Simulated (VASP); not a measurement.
# Si (P6/mmm) in VASP: a series of runs

One crystal, Si, is run at these levels: PBEsol; tasks: single point.

Everything below comes from runs of VASP 6.6.1. Logs are shortened: lines on timing, memory, paths and dates and some standing lists are left out, and cuts for length are marked.

### Step 1. The crystal as given

It takes space group P6/mmm (No. 191, hexagonal). Conventional cell: a = 2.694 Å, b = 2.694 Å, c = 2.333 Å, α = 90.00°, β = 90.00°, γ = 120.00°. Si (site symmetry 6/mmm) is surrounded by 2 Si at 2.33 Å.

This isn't the form of Si at room conditions, which is diamond.

### Step 2. Single point, PBEsol

Input file INCAR:

```
PREC = Accurate
ENCUT = 520
EDIFF = 1E-6
ISMEAR = 0
SIGMA = 0.15
LREAL = False
LASPH = True
NELM = 80
ALGO = Normal
ISIF = 2
LWAVE = False
LCHARG = False
GGA = PS
NBANDS = 8
```

Input file KPOINTS:

```
Automatic mesh
0
Gamma
  24 24 22
```

Input file POSCAR:

```
Si
1.0
    2.6943994669      0.0000000000      0.0000000000
   -1.3471997335      2.3334183863      0.0000000000
    0.0000000000      0.0000000000      2.3329962032
Si
1
Direct
    0.0000000000      0.0000000000      0.0000000000
```

Potentials or basis: VASP PAW PBE potentials, release 64 (Si).

Started as:

```bash
$ cat potpaw_PBE.64/Si/POTCAR > POTCAR
$ mpirun -np 1 vasp_std > vasp.out
```

OUTCAR:

```text
PREC = Accurate
   ENCUT = 520
   EDIFF = 1E-6
   ISMEAR = 0
   LREAL = False
   LASPH = True
   NELM = 80
   ISIF = 2
   GGA = PS

 ion  position               nearest neighbor table
   1  0.000  0.000  0.000-

  LATTYP: Found a hexagonal cell.
 ALAT       =     2.6943994669
 C/A-ratio  =     0.8658687147

  Lattice vectors:

 A1 = (   2.6943994669,   0.0000000000,   0.0000000000)
 A2 = (  -1.3471997335,   2.3334183863,   0.0000000000)
 A3 = (   0.0000000000,   0.0000000000,   2.3329962032)

Analysis of symmetry for initial positions (statically):
=====================================================================
 Subroutine PRICEL returns:
 Original cell was already a primitive cell.

 Routine SETGRP: Setting up the symmetry group for a
 hexagonal supercell.

 Subroutine GETGRP returns: Found 24 space group operations
 (whereof 24 operations were pure point group operations)
 out of a pool of 24 trial point group operations.

The static configuration has the point symmetry D_6h.

Analysis of symmetry for dynamics (positions and initial velocities):
=====================================================================
 Subroutine PRICEL returns:
 Original cell was already a primitive cell.

 Routine SETGRP: Setting up the symmetry group for a
 hexagonal supercell.

 Subroutine GETGRP returns: Found 24 space group operations
 (whereof 24 operations were pure point group operations)
 out of a pool of 24 trial point group operations.

The dynamic configuration has the point symmetry D_6h.

 Subroutine INISYM returns: Found 24 space group operations
 (whereof 24 operations are pure point group operations),
 and found     1 'primitive' translations

----------------------------------------------------------------------------------------

                                     Primitive cell

  volume of cell :      14.6679

  direct lattice vectors                    reciprocal lattice vectors
     2.694399467  0.000000000  0.000000000     0.371140216  0.214277904  0.000000000
    -1.347199734  2.333418386  0.000000000     0.000000000  0.428555807  0.000000000
     0.000000000  0.000000000  2.332996203     0.000000000  0.000000000  0.428633359

  length of vectors
     2.694399467  2.694399467  2.332996203     0.428555807  0.428555807  0.428633359

  position of ions in fractional coordinates (direct lattice)
     0.000000000  0.000000000  0.000000000

  ion indices of the primitive-cell ions
   primitive index   ion index
                 1           1

----------------------------------------------------------------------------------------

 KPOINTS: Automatic mesh

Automatic generation of k-mesh.
 Grid dimensions read from file:
 generate k-points for:   24   24   22

 Generating k-lattice:

  Cartesian coordinates                     Fractional coordinates (reciprocal lattice)
     0.015464176  0.008928246  0.000000000     0.041666667  0.000000000  0.000000000
     0.000000000  0.017856492  0.000000000     0.000000000  0.041666667  0.000000000
     0.000000000  0.000000000  0.019483335     0.000000000  0.000000000  0.045454545

  Length of vectors
     0.017856492  0.017856492  0.019483335

  Shift w.r.t. Gamma in fractional coordinates (k-lattice)
     0.000000000  0.000000000  0.000000000

 Subroutine IBZKPT returns following result:
 ===========================================

 Found    732 irreducible k-points:

 Following reciprocal coordinates:
            Coordinates               Weight
  0.000000  0.000000  0.000000      1.000000
  0.041667 -0.000000  0.000000      6.000000
  0.083333  0.000000  0.000000      6.000000
  0.125000 -0.000000  0.000000      6.000000
  0.166667  0.000000  0.000000      6.000000
  0.208333 -0.000000  0.000000      6.000000
[... 16 lines left out ...]
  0.416667  0.041667  0.000000     12.000000
  0.458333  0.041667  0.000000     12.000000
 [... further k-points ...]
   k-points           NKPTS =    732   k-points in BZ     NKDIM =    732   number of bands    NBANDS=      8
   number of dos      NEDOS =    301   number of ions     NIONS =      1
   total plane-waves  NPLWV =   7200
   dimension x,y,z NGX =    20 NGY =   20 NGZ =   18
   dimension x,y,z NGXF=    40 NGYF=   40 NGZF=   36
   ions per type =               1
   NGX,Y,Z   is equivalent  to a cutoff of  12.34, 12.34, 12.83 a.u.
   NGXF,Y,Z  is equivalent  to a cutoff of  24.68, 24.68, 25.65 a.u.
 SYSTEM =  unknown system
   PREC   = accura    normal or accurate (medium, high low for compatibility)
   ISTART =      0    job   : 0-new  1-cont  2-samecut
   ICHARG =      2    charge: 1-file 2-atom 10-const
   ISPIN  =      1    spin polarized calculation?
   LNONCOLLINEAR =      F non collinear calculations
   LSORBIT =      F    spin-orbit coupling
   LASPH  =      T    aspherical Exc in radial PAW
   ENCUT  =  520.0 eV  38.22 Ry    6.18 a.u.   5.01  5.01  4.34*2*pi/ulx,y,z
   NELM   =     80;   NELMIN=  2; NELMDL= -5     # of ELM steps
   EDIFF  = 0.1E-05   stopping-criterion for ELM
   LREAL  =      F    real-space projection
   EDIFFG = 0.1E-04   stopping-criterion for IOM
   NSW    =      0    number of steps for IOM
   IBRION =     -1    ionic relax: 0-MD 1-quasi-New 2-CG
   NFREE  =      0    steps in history (QN), initial steepest desc. (CG)
   ISIF   =      2    stress and relaxation
   ISYM   =      2    0-nonsym 1-usesym 2-fastsym
   POTIM  = 0.5000    time-step for ionic-motion
   TEBEG  =    0.0;   TEEND  =   0.0 temperature during run
   PSTRESS=    0.0 pullay stress
   NELECT =       4.0000    total number of electrons
   NUPDOWN=      -1.0000    fix difference up-down
   EMIN   =  10.00;   EMAX   =-10.00  energy-range for DOS
   EFERMI =   0.00;   METHOD = LEGACY
   ISMEAR =     0;   SIGMA  =   0.15  broadening in eV -4-tet -1-fermi 0-gaus
   EFERMI_NEDOS =   21; number of points for ismear=-14 and -15
   IALGO  =     38    algorithm
   IMIX   =      4    mixing-type and parameters
     AMIX     =   0.40;   BMIX     =  1.00
     AMIX_MAG =   1.60;   BMIX_MAG =  1.00
  volume/ion in A,a.u.               =      14.67        98.98
  Fermi-wavevector in a.u.,A,eV,Ry     =   1.061627  2.006184 15.334472  1.127052
  Thomas-Fermi vector in A             =   2.197050
   LORBIT       =      0    0 simple, 1 ext, 2 COOP (PROOUT), +10 PAW based schemes
   GGA     = PS    functional components
   LHFCALC =     F    Hartree Fock is set to
   AEXX    =    0.0000 exact exchange contribution
   IVDW    =     0    specifies the selected vdW correction
   LEPSILON=     F    determine dielectric tensor
   LRPA    =     F    only Hartree local field effects (RPA)
 non-spin polarized calculation
 Gauss-broadening in eV      SIGMA  =   0.15
  energy-cutoff  :      520.00
  volume of cell :       14.67
 maximum number of plane-waves:       414
 NGX is ok and might be reduce to    20
   NGX =  9   NGY =  9   NGZ =  9

 number of electron       4.0000000 magnetization

 Free energy of the ion-electron system (eV)
  ---------------------------------------------------
  ext. energy  EPLUGINS =         0.00000000
  ---------------------------------------------------
  free energy    TOTEN  =        -5.49750354 eV

  energy without entropy =       -5.49374068  energy(sigma->0) =       -5.49562211

 E-fermi :   9.6627     XC(G=0): -11.1283

 val. band max:        9.6565176582   @ k =   0.2083   0.1250   0.1364
 cond. band min:       9.6692420338   @ k =   0.3750   0.1667   0.4545
 fundamental gap:      0.0127243756
 Fermi energy:         9.6627418087

 k-point     1 :       0.0000    0.0000    0.0000
  band No.  band energies     occupation
      1      -4.4957      2.00000
      2      17.7291      0.00000
      3      18.4214      0.00000
      4      18.4214      0.00000
      5      20.3818      0.00000
      6      21.0197      0.00000
      7      21.0197      0.00000
      8      26.1987      0.00000

 k-point     2 :       0.0417   -0.0000    0.0000
  band No.  band energies     occupation
      1      -4.4499      2.00000
      2      17.0020      0.00000
      3      18.1333      0.00000
      4      18.7415      0.00000
      5      20.4193      0.00000
      6      20.9734      0.00000
      7      21.3887      0.00000
      8      26.7118      0.00000

 k-point     3 :       0.0833    0.0000    0.0000
  band No.  band energies     occupation
      1      -4.3124      2.00000
      2      15.7632      0.00000
      3      17.5302      0.00000
      4      18.7366      0.00000
      5      20.5317      0.00000
      6      21.1129      0.00000
      7      22.2341      0.00000
      8      27.9805      0.00000

 k-point     4 :       0.1250   -0.0000    0.0000
  band No.  band energies     occupation
      1      -4.0835      2.00000
      2      14.3413      0.00000
      3      16.8701      0.00000
      4      18.3399      0.00000
      5      20.7187      0.00000
      6      21.5456      0.00000
      7      23.2968      0.00000
      8      29.4538      0.00000

 k-point     5 :       0.1667    0.0000    0.0000
  band No.  band energies     occupation
      1      -3.7637      2.00000
      2      12.8404      0.00000
      3      16.2390      0.00000
      4      17.8254      0.00000
      5      20.9796      0.00000
      6      22.1059      0.00000
      7      24.4886      0.00000
      8      30.4268      0.00000

 k-point     6 :       0.2083   -0.0000    0.0000
  band No.  band energies     occupation
      1      -3.3537      2.00000
      2      11.3238      0.00000
      3      15.6655      0.00000
      4      17.3133      0.00000
      5      21.3134      0.00000
      6      22.7208      0.00000
      7      25.7772      0.00000
      8      31.2208      0.00000

 k-point     7 :       0.2500   -0.0000    0.0000
  band No.  band energies     occupation
      1      -2.8546      2.00000
      2       9.8296      0.11575
      3      15.1606      0.00000
      4      16.8434      0.00000
      5      21.7182      0.00000
      6      23.3751      0.00000
      7      27.1454      0.00000
      8      31.9588      0.00000

 k-point     8 :       0.2917    0.0000    0.0000
  band No.  band energies     occupation
      1      -2.2676      2.00000
      2       8.3805      2.00000
      3      14.7297      0.00000
      4      16.4321      0.00000
      5      22.1909      0.00000
      6      24.0664      0.00000
      7      28.5771      0.00000
      8      31.2108      0.00000

 k-point     9 :       0.3333    0.0000    0.0000
  band No.  band energies     occupation
      1      -1.5953      2.00000
      2       6.9918      2.00000
      3      14.3751      0.00000
      4      16.0876      0.00000
      5      22.7257      0.00000
      6      24.7896      0.00000
      7      30.0500      0.00000
      8      30.1437      0.00000

 k-point    10 :       0.3750    0.0000    0.0000
  band No.  band energies     occupation
      1      -0.8419      2.00000
      2       5.6753      2.00000
      3      14.0984      0.00000
      4      15.8153      0.00000
      5      23.3110      0.00000
      6      25.5279      0.00000
      7      29.1307      0.00000
      8      31.5235      0.00000
[... 78 lines left out ...]
 k-point    18 :       0.2083    0.0417    0.0000
  band No.  band energies     occupation
      1      -3.0811      2.00000
      2      10.5922      0.00000
      3      14.6388      0.00000
      4      17.8565      0.00000
      5      21.5347      0.00000
      6      22.9551      0.00000
      7      26.3493      0.00000
      8      31.8291      0.00000

 k-point    19 :       0.2500    0.0417    0.0000
  band No.  band energies     occupation
      1      -2.5380      2.00000
      2       9.1240      2.00000
      3      14.1483      0.00000
      4      17.4440      0.00000
      5      21.9736      0.00000
      6      23.6628      0.00000
      7      27.6902      0.00000
      8      31.7586      0.00000

 k-point    20 :       0.2917    0.0417    0.0000
  band No.  band energies     occupation
      1      -1.9082      2.00000
      2       7.7064      2.00000
      3      13.7401      0.00000
      4      17.0858      0.00000
      5      22.4779      0.00000
      6      24.3950      0.00000
      7      29.0957      0.00000
      8      30.6844      0.00000

 k-point    21 :       0.3333    0.0417    0.0000
  band No.  band energies     occupation
      1      -1.1948      2.00000
      2       6.3540      2.00000
      3      13.4135      0.00000
      4      16.7915      0.00000
      5      23.0394      0.00000
      6      25.1448      0.00000
      7      29.6473      0.00000
      8      30.5233      0.00000

 k-point    22 :       0.3750    0.0417    0.0000
  band No.  band energies     occupation
      1      -0.4043      2.00000
      2       5.0799      2.00000
      3      13.1684      0.00000
      4      16.5668      0.00000
      5      23.6402      0.00000
      6      25.8874      0.00000
      7      28.6793      0.00000
      8      31.7521      0.00000

 k-point    23 :       0.4167    0.0417    0.0000
  band No.  band energies     occupation
      1       0.4437      2.00000
      2       3.9077      2.00000
      3      13.0048      0.00000
      4      16.4152      0.00000
      5      24.2332      0.00000
      6      26.5558      0.00000
      7      27.8367      0.00000
      8      31.4550      0.00000

 k-point    24 :       0.4583    0.0417    0.0000
  band No.  band energies     occupation
      1       1.2398      2.00000
      2       2.9491      2.00000
      3      12.9230      0.00000
      4      16.3390      0.00000
      5      24.6760      0.00000
      6      26.9968      0.00000
      7      27.2677      0.00000
      8      31.0163      0.00000

 [... further k-points ...]
[... 5 lines left out ...]
  --------------------------------------------------------------------------------------
  -------------------------------------------------------------------------------------
  Total       -0.4073037     -0.4073037      1.7061193      0.0000000     -0.0000000      0.0000000
  in kB      -44.4897800    -44.4897800    186.3594150      0.0000000     -0.0000000      0.0000000
  external PRESSURE =      32.4599517 kB  Pullay stress =       0.0000000 kB

 VOLUME and BASIS-vectors are now :
 -----------------------------------------------------------------------------
  energy-cutoff  :      520.00
  volume of cell :       14.67
      direct lattice vectors                 reciprocal lattice vectors
     2.694399467  0.000000000  0.000000000     0.371140216  0.214277904  0.000000000
    -1.347199734  2.333418386  0.000000000     0.000000000  0.428555807  0.000000000
     0.000000000  0.000000000  2.332996203     0.000000000  0.000000000  0.428633359

 POSITION                                       TOTAL-FORCE (eV/Angst)
 -----------------------------------------------------------------------------------
      0.00000      0.00000      0.00000         0.000000      0.000000      0.000000
 -----------------------------------------------------------------------------------
    total drift:                               -0.000000      0.000000      0.000000

  FREE ENERGIE OF THE ION-ELECTRON SYSTEM (eV)
  ---------------------------------------------------
  free  energy   TOTEN  =        -5.4975035355 eV

  energy  without entropy=       -5.4937406848  energy(sigma->0) =       -5.49562211
```

Run time: 19 s. Hardware: 1 thread of Intel Xeon 6975P-C (Granite Rapids), shared host; peak memory 0.17 GiB.

What came out:

| Item | Value |
| --- | --- |
| Free energy | -5.4975 eV |
| Pressure | 3.2 GPa |
| Band gap on the k mesh | none (metal or under the smearing width) |

Levels at points of the mesh, in eV from the Fermi level:
```csv
k point,band 1,band 2,band 3,band 4,band 5
"(0.00, 0.00, 0.00)",-14.16,8.07,8.76,8.76,10.72
"(0.50, 0.00, 0.00)",-8.28,-6.94,4.08,5.80,15.06
"(0.00, 0.00, 0.50)",-8.13,-7.15,13.34,13.34,15.01
"(0.50, 0.00, 0.50)",-2.66,-2.09,-1.28,1.44,8.72
```

Caveat: the PAW data sets were made with another functional, which shifts forces and pressure a little.

### Step 3. Single point, PBEsol

Input file INCAR:

```
SYSTEM = Si
  PREC = Accurate
  ENCUT = 520
  EDIFF = 1E-6
  ISMEAR = 0
  SIGMA = 0.15
  LREAL = .FALSE.
  LASPH = .TRUE.
  NELM = 60
  ALGO = Normal
  ISIF = 2
  LWAVE = .FALSE.
  LCHARG = .TRUE.
  GGA = PS
  LELF = .TRUE.
  LVHAR = .TRUE.
  NBANDS = 8
```

Input file KPOINTS:

```
regular mesh
0
G
  24 24 22
  0 0 0
```

Input file POSCAR:

```
Si
1.0
    2.5385966228      0.0000000000      0.0000000000
   -1.2692983114      2.1984891653      0.0000000000
    0.0000000000      0.0000000000      2.6281527546
Si
1
Direct
    0.0000000000      0.0000000000      0.0000000000
```

Potentials or basis: VASP PAW PBE potentials, release 64 (Si).

Started as:

```bash
$ cat potpaw_PBE.64/Si/POTCAR > POTCAR
$ mpirun -np 1 vasp_std > vasp.out
```

Run time: 21 s. Hardware: 1 thread of Intel Xeon 6975P-C (Granite Rapids), shared host; peak memory 0.18 GiB.

Results (log left out):

```yaml
Free_energy: -5.4810 eV
Pressure: 1.7 GPa
Band_gap_on_the_k_mesh: none (metal or under the smearing width)
```

Stress tensor (GPa, compression positive):
```
  9.18   0.00   0.00
  0.00   9.18   0.00
  0.00   0.00 -13.27
```

Levels at points of the mesh, in eV from the Fermi level:
```csv
k point,band 1,band 2,band 3,band 4,band 5
"(0.00, 0.00, 0.00)",-14.18,5.26,6.35,12.25,12.25
"(0.50, 0.00, 0.00)",-6.92,-6.74,6.39,7.27,10.81
"(0.00, 0.00, 0.50)",-10.40,-7.30,14.93,14.93,15.21
"(0.50, 0.00, 0.50)",-3.81,-2.45,-1.43,1.48,9.12
```

Caveat: the PAW data sets were made with another functional, which shifts forces and pressure a little.

### Step 4. Single point, PBEsol

Input file INCAR:

```
SYSTEM = Si
  PREC = Accurate
  ENCUT = 520
  EDIFF = 1E-6
  ISMEAR = 0
  SIGMA = 0.15
  LREAL = .False.
  LASPH = .True.
  NELM = 100
  ALGO = Normal
  ISIF = 2
  LWAVE = .False.
  LCHARG = .False.
  GGA = PS
  NBANDS = 8
```

Input file KPOINTS:

```
Automatic mesh
0
Gamma
  24 24 22
  0 0 0
```

Input file POSCAR:

```
Si
1.0
    2.6564451230      0.0000000000      0.0000000000
   -1.3282225615      2.3005489603      0.0000000000
    0.0000000000      0.0000000000      2.4001384948
Si
1
Direct
    0.0000000000      0.0000000000      0.0000000000
```

Started as:

```bash
$ cat potpaw_PBE.64/Si/POTCAR > POTCAR
$ mpirun -np 1 vasp_std > vasp.out
```

Run time: 19 s. Hardware: 1 thread of Intel Xeon 6975P-C (Granite Rapids), shared host; peak memory 0.17 GiB.

The run converged. Its results:

```yaml
Free_energy: -5.5396 eV
Pressure: 1.6 GPa
Band_gap_on_the_k_mesh: none (metal or under the smearing width)
```

Stress tensor (GPa, compression positive):
```
-1.69  0.00  0.00
 0.00 -1.69  0.00
 0.00  0.00  8.14
```

Levels at points of the mesh, in eV from the Fermi level:
```csv
k point,band 1,band 2,band 3,band 4,band 5
"(0.00, 0.00, 0.00)",-14.15,7.86,9.28,9.56,9.56
"(0.50, 0.00, 0.00)",-7.95,-6.89,4.62,6.16,13.89
"(0.00, 0.00, 0.50)",-8.70,-7.21,13.64,13.64,15.00
"(0.50, 0.00, 0.50)",-2.54,-2.40,-1.60,1.40,8.75
```

Caveat: the PAW data sets were made with another functional, which shifts forces and pressure a little.

(Continued in part 2 of 2.)
